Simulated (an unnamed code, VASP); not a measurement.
## Cross-check of Si54N71 (V_N1) between VASP and the unnamed code

Wanted: the spread between two codes on one cell, functional and k mesh. The cell is taken from a series of runs on this material, whose earlier steps may have relaxed, scaled, displaced or heated it; both programs get it as it stands.

Method: plane waves, with VASP 6.6.1 beside it; PBEsol, in the unnamed code.

## Step 1: The structure

The cell holds 125 atoms: 54 Si and 71 N. Its edges and angles: a = 13.008 Å, b = 13.008 Å, c = 8.600 Å, α = 90.0°, β = 90.0°, γ = 120.0°. It derives from Si3N4 (Si3N4 (P6_3/m)). Nearest the centre at fractional (0.576, 0.453, 0.583): Si35 at 1.66 Å, Si53 at 1.67 Å, Si32 at 1.69 Å, N80 at 2.67 Å, N99 at 2.70 Å, N122 at 2.71 Å, N92 at 2.71 Å, N115 at 2.72 Å.

## Step 2: unnamed code: single point, PBEsol

The unnamed code runs on its PAW soft_1 files.

A single point takes one fixed geometry, so differences don't come from the geometry; what else differs is listed under the comparison.

input.yaml reads:

```yaml
crystal:
  checkpoint: "../qp3_M2.relax.run"
  host: checkpoint
basis:
  ecutwfc: 420
  xc_grid: 2
hamiltonian:
  xc: pbesol
  pseudopotentials: { kind: paw, paw: { folder: soft_1 }, xc_functional: pbe }
kpoints:
  mp_grid: { grid: [2, 2, 2], shift: [0.5, 0.5, 0.5] }
scf:
  occupations: { method: fermi_dirac, width: 0.01 }
  max_iter: 60
output:
  forces: true
  eigenvalues: true
  charged_corrections: { defect_position: [0.576408, 0.453208, 0.583333] }
checkpoint:
  read: "../qp3_M2.relax.run"
  write: "../qp3_M2.point_neutral.run"
  compress: false
  write_wavefunctions: false
  write_every: 100000
magnetization:
  spin_polarized: true
  initial_magnetization: 1
  spin_locking: { lock_magnetization: hard }
```

On the command line:

```bash
> dft run input.yaml --threads 4 --pin off --max-ram 15073MiB --backend cpu --events-out ev --progress --plain --runs-dir out
```

Numbers of over 12 decimals in the logs are rounded to 6 here.

The log of the run:

```text
checkpoint.read: neither the saved density nor the saved orbitals are used: the state is of another total charge, and does not settle where this run's electrons and spins go. The run starts from its atoms. Which states do: the manual's quickstart, A charge series.
crystal.checkpoint: the structure is that of <dir>, a `relax` run, at its step 7: its result, under pbesol at a charge of 3 e; 125 atoms read, 0 with a starting moment; this deck's charge is 0 e; no density is read with it (checkpoint.read); crystal.structure_sha256 for this input is
Engine: dft, aarch64-unknown-linux-gnu
Pseudopotentials: kind: paw
Pseudopotential: Si, paw, valence charge 4, recommended cutoff 420 eV (normal), soft_1/Si.paw
Pseudopotential: N, paw, valence charge 5, recommended cutoff 420 eV (normal), soft_1/N.paw
Functional definition: PBEsol
  exchange = pbesol_x
  correlation = pbesol_c
Crystal: 125 atoms, lattice volume = 1260.175 Å³
Basis set: ecut = 420 eV, 24581 PW (Γ), exchange–correlation on 180×180×120 points (8 copies of the dense FFT grid, shifted against one another)
Bands: 411, of which v1, the nominal top of the filled ones, is band 286 counted from 1 (285 counted from 0)
Symmetry: 1 space group operations
Space group: P1 (ITA 1), of the structure as read, at distance tolerance 1.1e-4 Å
Magnetic group: BNS 1.1 (UNI 1), of the structure as read, at distance tolerance 1.1e-4 Å
k-points: 4 of 8 (time reversal used)
Non-local potential: Si, projectors of the file, l = 0: 2, l = 1: 2, l = 2: 1
Non-local potential: N, projectors of the file, l = 0: 2, l = 1: 2, l = 2: 1
PAW form: soft (Blöchl's): semilocal exchange-correlation on the pseudo side does not see the compensation charge
PAW frozen core: Si, regenerated for the run's functional, and the local potential with it (the file was generated under x = pbe(κ = 0.804, μ = 0.219515), c = pbe(β = 0.066725))
PAW frozen core: N, regenerated for the run's functional, and the local potential with it (the file was generated under x = pbe(κ = 0.804, μ = 0.219515), c = pbe(β = 0.066725))
PAW one-centre angular grid: Si, 110 points (default); XC on 64 Gauss nodes
PAW one-centre angular grid: N, 110 points (default); XC on 64 Gauss nodes
Initial density: superposition of atomic densities (chi_scale 0.1, normalization cell, long waves kept (reshape's long-wave potential 0.15 eV rms))
Starting moments: Σ|m| = 1 μB on 125 of 125 sites
Initial wavefunctions: pseudopotential atomic-orbital guess
Functional: x = pbesol(κ = 0.804, μ = 0.123457), c = pbesol(β = 0.046)
SCF iter   1: F=—  HF=-60678.522458 eV  |F-HF|=—  |Δ(HF+E_count)|=         —  Δρ=7.79e-2 (↑7.75e-2 ↓7.79e-2)  dr2=3.13e2  dr2_m=9.79e-2  M=1.000 μB ∫|m|=1.024 μB  β_m=0.30  ethr=3.10e-3  ⟨swp⟩=6.0  Hψ=14920  notcnv=0  defer=443
preconditioner: auto → Resta (q_TF=auto, 2.391 Å⁻¹)  ε∞=3.5  [insulator: Δε(μ)=0.299 eV  Ē_g=15.689 eV  σ=0.010 eV  W_gap=1.00  n_scr=270 (ndim 8)  ℏωp=25.0 eV  f_vac=0.007  D(μ)=0.00/eV (n_scr^D=0)  ε∞_Penn≈3.5]
spin=Collinear: Resta preconditioning applied to the charge; magnetization (m = ρ↑ − ρ↓) channel mixes plain (no charge-response kernel on spin).
SCF iter   2: F=—  HF=-60602.119690 eV  |F-HF|=—  |Δ(HF+E_count)|=    7.64e1  Δρ=3.99e-2 (↑3.96e-2 ↓3.99e-2)  dr2=8.04e1  dr2_m=4.98e-2  M=1.000 μB ∫|m|=1.019 μB  β_m=0.44  ethr=3.10e-3  ⟨swp⟩=3.0  Hψ=6132  notcnv=0  defer=960
SCF iter   3: F=—  HF=-60578.769633 eV  |F-HF|=—  |Δ(HF+E_count)|=    2.34e1  Δρ=1.42e-2 (↑1.42e-2 ↓1.42e-2)  dr2=5.29e0  dr2_m=7.47e-3  M=1.000 μB ∫|m|=1.102 μB  β_m=0.70  ethr=3.10e-3  ⟨swp⟩=3.0  Hψ=5365  notcnv=0  defer=960
SCF iter   4: F=—  HF=-60577.808348 eV  |F-HF|=—  |Δ(HF+E_count)|=   9.61e-1  Δρ=1.35e-3 (↑1.30e-3 ↓1.35e-3)  dr2=1.02e-1  dr2_m=1.68e-4  M=1.000 μB ∫|m|=1.136 μB  β_m=0.85  ethr=9.27e-4  ⟨swp⟩=3.2  Hψ=4262  notcnv=0  defer=958
SCF iter   5: F=—  HF=-60577.845416 eV  |F-HF|=—  |Δ(HF+E_count)|=   3.71e-2  Δρ=5.71e-4 (↑4.98e-4 ↓5.71e-4)  dr2=1.68e-2  dr2_m=6.78e-5  M=1.000 μB ∫|m|=1.061 μB  β_m=0.93  ethr=1.78e-5  ⟨swp⟩=3.2  Hψ=4378  notcnv=0  defer=958
SCF iter   6: F=—  HF=-60577.857253 eV  |F-HF|=—  |Δ(HF+E_count)|=   1.18e-2  Δρ=4.44e-4 (↑4.35e-4 ↓4.44e-4)  dr2=9.99e-3  dr2_m=1.23e-6  M=1.000 μB ∫|m|=1.055 μB  β_m=0.78  ethr=2.95e-6  ⟨swp⟩=3.0  Hψ=4692  notcnv=0  defer=958
SCF iter   7: F=—  HF=-60577.856986 eV  |F-HF|=—  |Δ(HF+E_count)|=   2.67e-4  Δρ=7.05e-5 (↑6.79e-5 ↓7.05e-5)  dr2=3.51e-4  dr2_m=9.57e-7  M=1.000 μB ∫|m|=1.055 μB  β_m=0.89  ethr=1.75e-6  ⟨swp⟩=2.0  Hψ=4358  notcnv=0  defer=958
SCF iter   8: F=—  HF=-60577.857671 eV  |F-HF|=—  |Δ(HF+E_count)|=   6.85e-4  Δρ=2.53e-5 (↑2.42e-5 ↓2.53e-5)  dr2=3.74e-5  dr2_m=1.44e-7  M=1.000 μB ∫|m|=1.055 μB  β_m=0.89  ethr=6.14e-8  ⟨swp⟩=2.0  Hψ=4642  notcnv=0  defer=958
[...]
k-point 2 ↑: bands = [... 282 lower, 8.2321, 8.3931, 8.4884, 11.5588, 11.8879, 13.1393, 13.3113, 13.3992, ... 121 higher]
  k-point 3 ↓: bands = [... 282 lower, 8.3206, 8.4255, 8.5168, 12.0243, 12.3152, 13.2444, 13.3405, 13.4048, ... 121 higher]
```

Run time: 6 min. Hardware: 4 threads of Arm Neoverse V2, shared host; peak memory 9.3 GiB.

## Step 3: VASP: single point, PBEsol

The same cell, functional, mesh and smearing now go to VASP, with its own data sets.

Lines of VASP's logs that name or quote its potential files are left out.

INCAR reads:

```
SYSTEM = Si54N71
PREC = Accurate
ENCUT = 520
EDIFF = 1E-06
NELM = 200
ISMEAR = -1
SIGMA = 0.01
LREAL = Auto
ALGO = Normal
GGA = PS
NBANDS = 384
ISPIN = 2
MAGMOM = 0 0 0 0 0 0 0 0 0 -0 0 0 0 0 0 0 0.01 0 -0 0 -0 0 0 -0 0 0 0 0 -0 0 0 0 0 0 0.06 0 0 0 0 0 0 -0 0 0 0 -0 0 0 0 0 0 0 0.06 0 0 -0 0 -0 0 -0 0 0 0 0 -0 0 0 -0 0 0 -0 -0 -0 0 0 0 0.03 0 0 0 0 0 0 0.01 -0 -0 -0 0 0 0 0 0.01 0 -0 -0 -0 0 0 0.01 0 0 0 -0 0 -0 0 0.01 0 0 0 0 0 0 0 0.01 0 0 -0 -0 0 0 0.01 0 0.03 0
LORBIT = 11
LWAVE = .FALSE.
LCHARG = .FALSE.
ISIF = 2
ISYM = 0
NUPDOWN = 1
LASPH = .TRUE.
GGA_COMPAT = .FALSE.
KPAR = 4
```

POSCAR reads:

```
Si54N71
1.0
   11.2651355940      6.5039290676      0.0000000000
  -11.2651355940      6.5039290676      0.0000000000
    0.0000000000      0.0000000000      8.5998058177
Si N
54 71
Direct
    0.0205416141      0.8070200125      0.2507916756
    0.3553652447      0.4740396453      0.2502299633
[... 9 atom lines left out ...]
    0.8567524579      0.5452037056      0.2509157060
[... 1 atom line left out ...]
    0.4534728631      0.3126414822      0.2496180352
[... 2 atom lines left out ...]
    0.6447243720      0.5275185463      0.0837376890
[... 2 atom lines left out ...]
    0.3549501853      0.4767691915      0.5836452870
    0.6895399999      0.1405579329      0.5837306017
[... 1 atom line left out ...]
    0.5465600695      0.6886657255      0.4172840943
    0.8810407031      0.3542226140      0.4168327002
[... 1 atom line left out ...]
    0.4764375106      0.1204138971      0.4175014705
    0.8068762953      0.7848221970      0.4178263963
    0.1965057894      0.2166419047      0.5837335474
[... 1 atom line left out ...]
    0.8594494108      0.5457749626      0.5837831748
[... 1 atom line left out ...]
    0.4569202127      0.3153777309      0.5837079656
[... 2 atom lines left out ...]
    0.6426142108      0.5243292828      0.4201872061
[... 2 atom lines left out ...]
    0.3553460632      0.4739961279      0.9172918148
[... 2 atom lines left out ...]
    0.5465998978      0.6886732061      0.7502171048
    0.8813481274      0.3543066234      0.7504257293
[... 1 atom line left out ...]
    0.4765435091      0.1205062952      0.7500464796
    0.8069898275      0.7849438698      0.7497319927
[... 2 atom lines left out ...]
    0.8568038000      0.5452421413      0.9165185578
[... 1 atom line left out ...]
    0.4534035852      0.3126311654      0.9179323526
[... 2 atom lines left out ...]
    0.6425975881      0.5242816167      0.7472522698
[... 2 atom lines left out ...]
    0.3339232346      0.3331179320      0.2508131690
[... 3 atom lines left out ...]
    0.6663777249      0.6676940428      0.0837428850
[... 7 atom lines left out ...]
    0.4573982330      0.2418658687      0.0837891273
[... 6 atom lines left out ...]
    0.7834001109      0.5421661920      0.0836806852
[... 1 atom line left out ...]
    0.5737597431      0.4532981770      0.2513866608
[... 1 atom line left out ...]
    0.9995591083      0.6662333184      0.5838815248
    0.3395419490      0.3380164028      0.5836108137
[... 3 atom lines left out ...]
    0.6649272666      0.6647164044      0.4209292063
    0.2147545024      0.4561521046      0.5837240052
    0.5492901787      0.1223250264      0.5838076219
    0.8804466755      0.7872902297      0.5837541906
[... 1 atom line left out ...]
    0.4269784096      0.5472775109      0.4172315472
[... 2 atom lines left out ...]
    0.4650832111      0.2478478747      0.4188909579
[... 1 atom line left out ...]
    0.2138435579      0.0943470569      0.5837465495
    0.5427215731      0.7585635357      0.5837414043
    0.8786841909      0.4248113920      0.5835939412
[... 2 atom lines left out ...]
    0.7805834625      0.5381332948      0.4201579942
[... 3 atom lines left out ...]
    0.3339119025      0.3331469457      0.9167917841
[... 3 atom lines left out ...]
    0.6650092776      0.6647820718      0.7466086485
[... 4 atom lines left out ...]
    0.4269404326      0.5471838939      0.7502078870
[... 2 atom lines left out ...]
    0.4649341192      0.2478357310      0.7486147270
[... 6 atom lines left out ...]
    0.7805176260      0.5379578870      0.7473191553
[... 1 atom line left out ...]
    0.5737316514      0.4532392264      0.9161000344
    0.9096179038      0.1187430648      0.9166032642
```

KPOINTS reads:

```
Points of the shifted mesh
8
Reciprocal
 0.2500000000  0.2500000000  0.2500000000 1
 0.2500000000  0.2500000000  0.7500000000 1
 0.2500000000  0.7500000000  0.2500000000 1
 0.2500000000  0.7500000000  0.7500000000 1
 0.7500000000  0.2500000000  0.2500000000 1
 0.7500000000  0.2500000000  0.7500000000 1
 0.7500000000  0.7500000000  0.2500000000 1
 0.7500000000  0.7500000000  0.7500000000 1
```

Potentials, in the order of the species: Si and N (PBE family, release 64).

On the command line:

```bash
> mpirun -np 16 vasp_std
```

The log of the run:

```text
[banner, memory and clock lines left out]
running   16 mpi-ranks, on    1 nodes
[...]
|                                                                             |
|           W    W    AA    RRRRR   N    N  II  N    N   GGGG   !!!           |
|           W    W   A  A   R    R  NN   N  II  NN   N  G    G  !!!           |
|           W    W  A    A  R    R  N N  N  II  N N  N  G       !!!           |
|           W WW W  AAAAAA  RRRRR   N  N N  II  N  N N  G  GGG   !            |
|           WW  WW  A    A  R   R   N   NN  II  N   NN  G    G                |
|           W    W  A    A  R    R  N    N  II  N    N   GGGG   !!!           |
|                                                                             |
|     For optimal performance we recommend to set                             |
|       NCORE = 2 up to number-of-cores-per-socket                            |
|     NCORE specifies how many cores store one orbital (NPAR=cpu/NCORE).      |
|     This setting can greatly improve the performance of VASP for DFT.       |
[...]
|                                                                             |
|     You enforced a specific xc type in the INCAR file but a different       |
|     [... a line on the potential file left out ...]
|     I HOPE YOU KNOW WHAT YOU ARE DOING!                                     |
|                                                                             |

 LDA part: xc-table for (Slater+PW92), standard interpolation
 POSCAR, INCAR and KPOINTS ok, starting setup
[...]
entering main loop
       N       E                     dE             d eps       ncg     rms          rms(c)
DAV:   1     0.268003057940E+04    0.26800E+04   -0.28411E+05 12352   0.139E+03
DAV:   2    -0.953725236584E+03   -0.36338E+04   -0.34870E+04 14936   0.301E+02
DAV:   3    -0.120890549266E+04   -0.25518E+03   -0.25302E+03 14976   0.813E+01
DAV:   4    -0.121432615181E+04   -0.54207E+01   -0.53953E+01 15384   0.121E+01
[...]
DAV:  16    -0.106674804418E+04   -0.22846E-04   -0.16962E-05 14016   0.594E-03    0.545E-03
DAV:  17    -0.106674804859E+04   -0.44071E-05   -0.47394E-06 12136   0.335E-03    0.291E-03
DAV:  18    -0.106674804888E+04   -0.28551E-06   -0.78247E-07  9696   0.147E-03
   1 F= -.10667480E+04 E0= -.10667480E+04  d E =-.267033E-07  mag=     1.0000
```

OUTCAR, selected parts (step 3):

```text
 magnetization (x)
# of ion       s       p       d       tot
------------------------------------------
    1        0.000   0.000   0.000   0.000
    2        0.000   0.000   0.000   0.000
    3        0.000   0.000   0.000   0.000
    4        0.000   0.000   0.000   0.000
    5        0.000   0.000   0.000   0.000
    6        0.000   0.000   0.000   0.000
[...]
123        0.000   0.000   0.000   0.000
  124        0.010   0.024   0.000   0.033
  125        0.000   0.000   0.000   0.000
--------------------------------------------------
tot          0.162   0.311   0.000   0.473
```

The run ends at a pressure of 11.92 GPa, with forces up to 2.6 eV/Å.

## Step 4: Comparison

Known differences besides the potentials themselves: VASP starts from the moments at which the unnamed code ended; the cutoff is 420 eV in the unnamed code and 520 eV in VASP (PREC = Accurate, projectors in real space); the unnamed code makes its cores anew for this functional, VASP keeps those of its PBE data sets; site moments are counted in spheres of each program's own size. Total energies have different zeros and are not compared.

The two programs side by side:

```csv
quantity,unnamed code,VASP,difference
"total moment, fixed by the input (μB)",1.00,1.00,0.00
moment on Si53 (μB),0.06,0.15,-0.08
moment on Si35 (μB),0.06,0.14,-0.08
```

Forces on 9 of the 125 atoms, those with the largest forces and the largest differences (eV/Å; atoms numbered as in POSCAR):

```csv
atom,"unnamed code x, y, z","VASP x, y, z"
Si17,"0.226, -1.029, -0.008","0.231, -1.026, -0.008"
Si32,"-0.389, 2.593, 0.002","-0.388, 2.610, 0.002"
Si35,"0.005, -2.202, 0.539","0.009, -2.209, 0.547"
Si53,"-0.013, -2.181, -0.526","-0.010, -2.187, -0.533"
N77,"0.017, 0.287, -1.515","0.017, 0.280, -1.523"
N84,"-0.548, 0.829, -0.229","-0.548, 0.829, -0.225"
N92,"0.533, -0.719, -0.274","0.542, -0.722, -0.287"
N115,"0.538, -0.710, 0.263","0.548, -0.713, 0.276"
N124,"0.012, 0.297, 1.512","0.012, 0.291, 1.520"
```

The forces differ by 3.3 meV/Å r.m.s., which is 1.0 % of the r.m.s. force of 0.318 eV/Å (both taken over all components).

## Step 5: What came out

```yaml
r_m_s_force_difference_single_point_pbesol: 1.0 % of the r.m.s. force
```

In words: The r.m.s. force difference is 1.0 % of the r.m.s. force (single point, PBEsol), within the 3 % picked in this series as the mark of a large difference. Such differences can come from data sets, numerical settings and the points named under the comparisons, not from the functional's error against experiment.

[Lines on the potential files, build, host, timing and source positions are cut from VASP's logs without a mark.]

[Logs are printed without paths, hosts, clocks, repeated set-up lines and the standing remarks that a program may print on its own settings, such as how far it seeks lower states.]

[Hosts, paths, dates, database ids (printed as entryN), source tags and the programs' standing remarks are cut or masked in the printed files.]

[VASP runs that did not converge can be left out without a line of their own.]
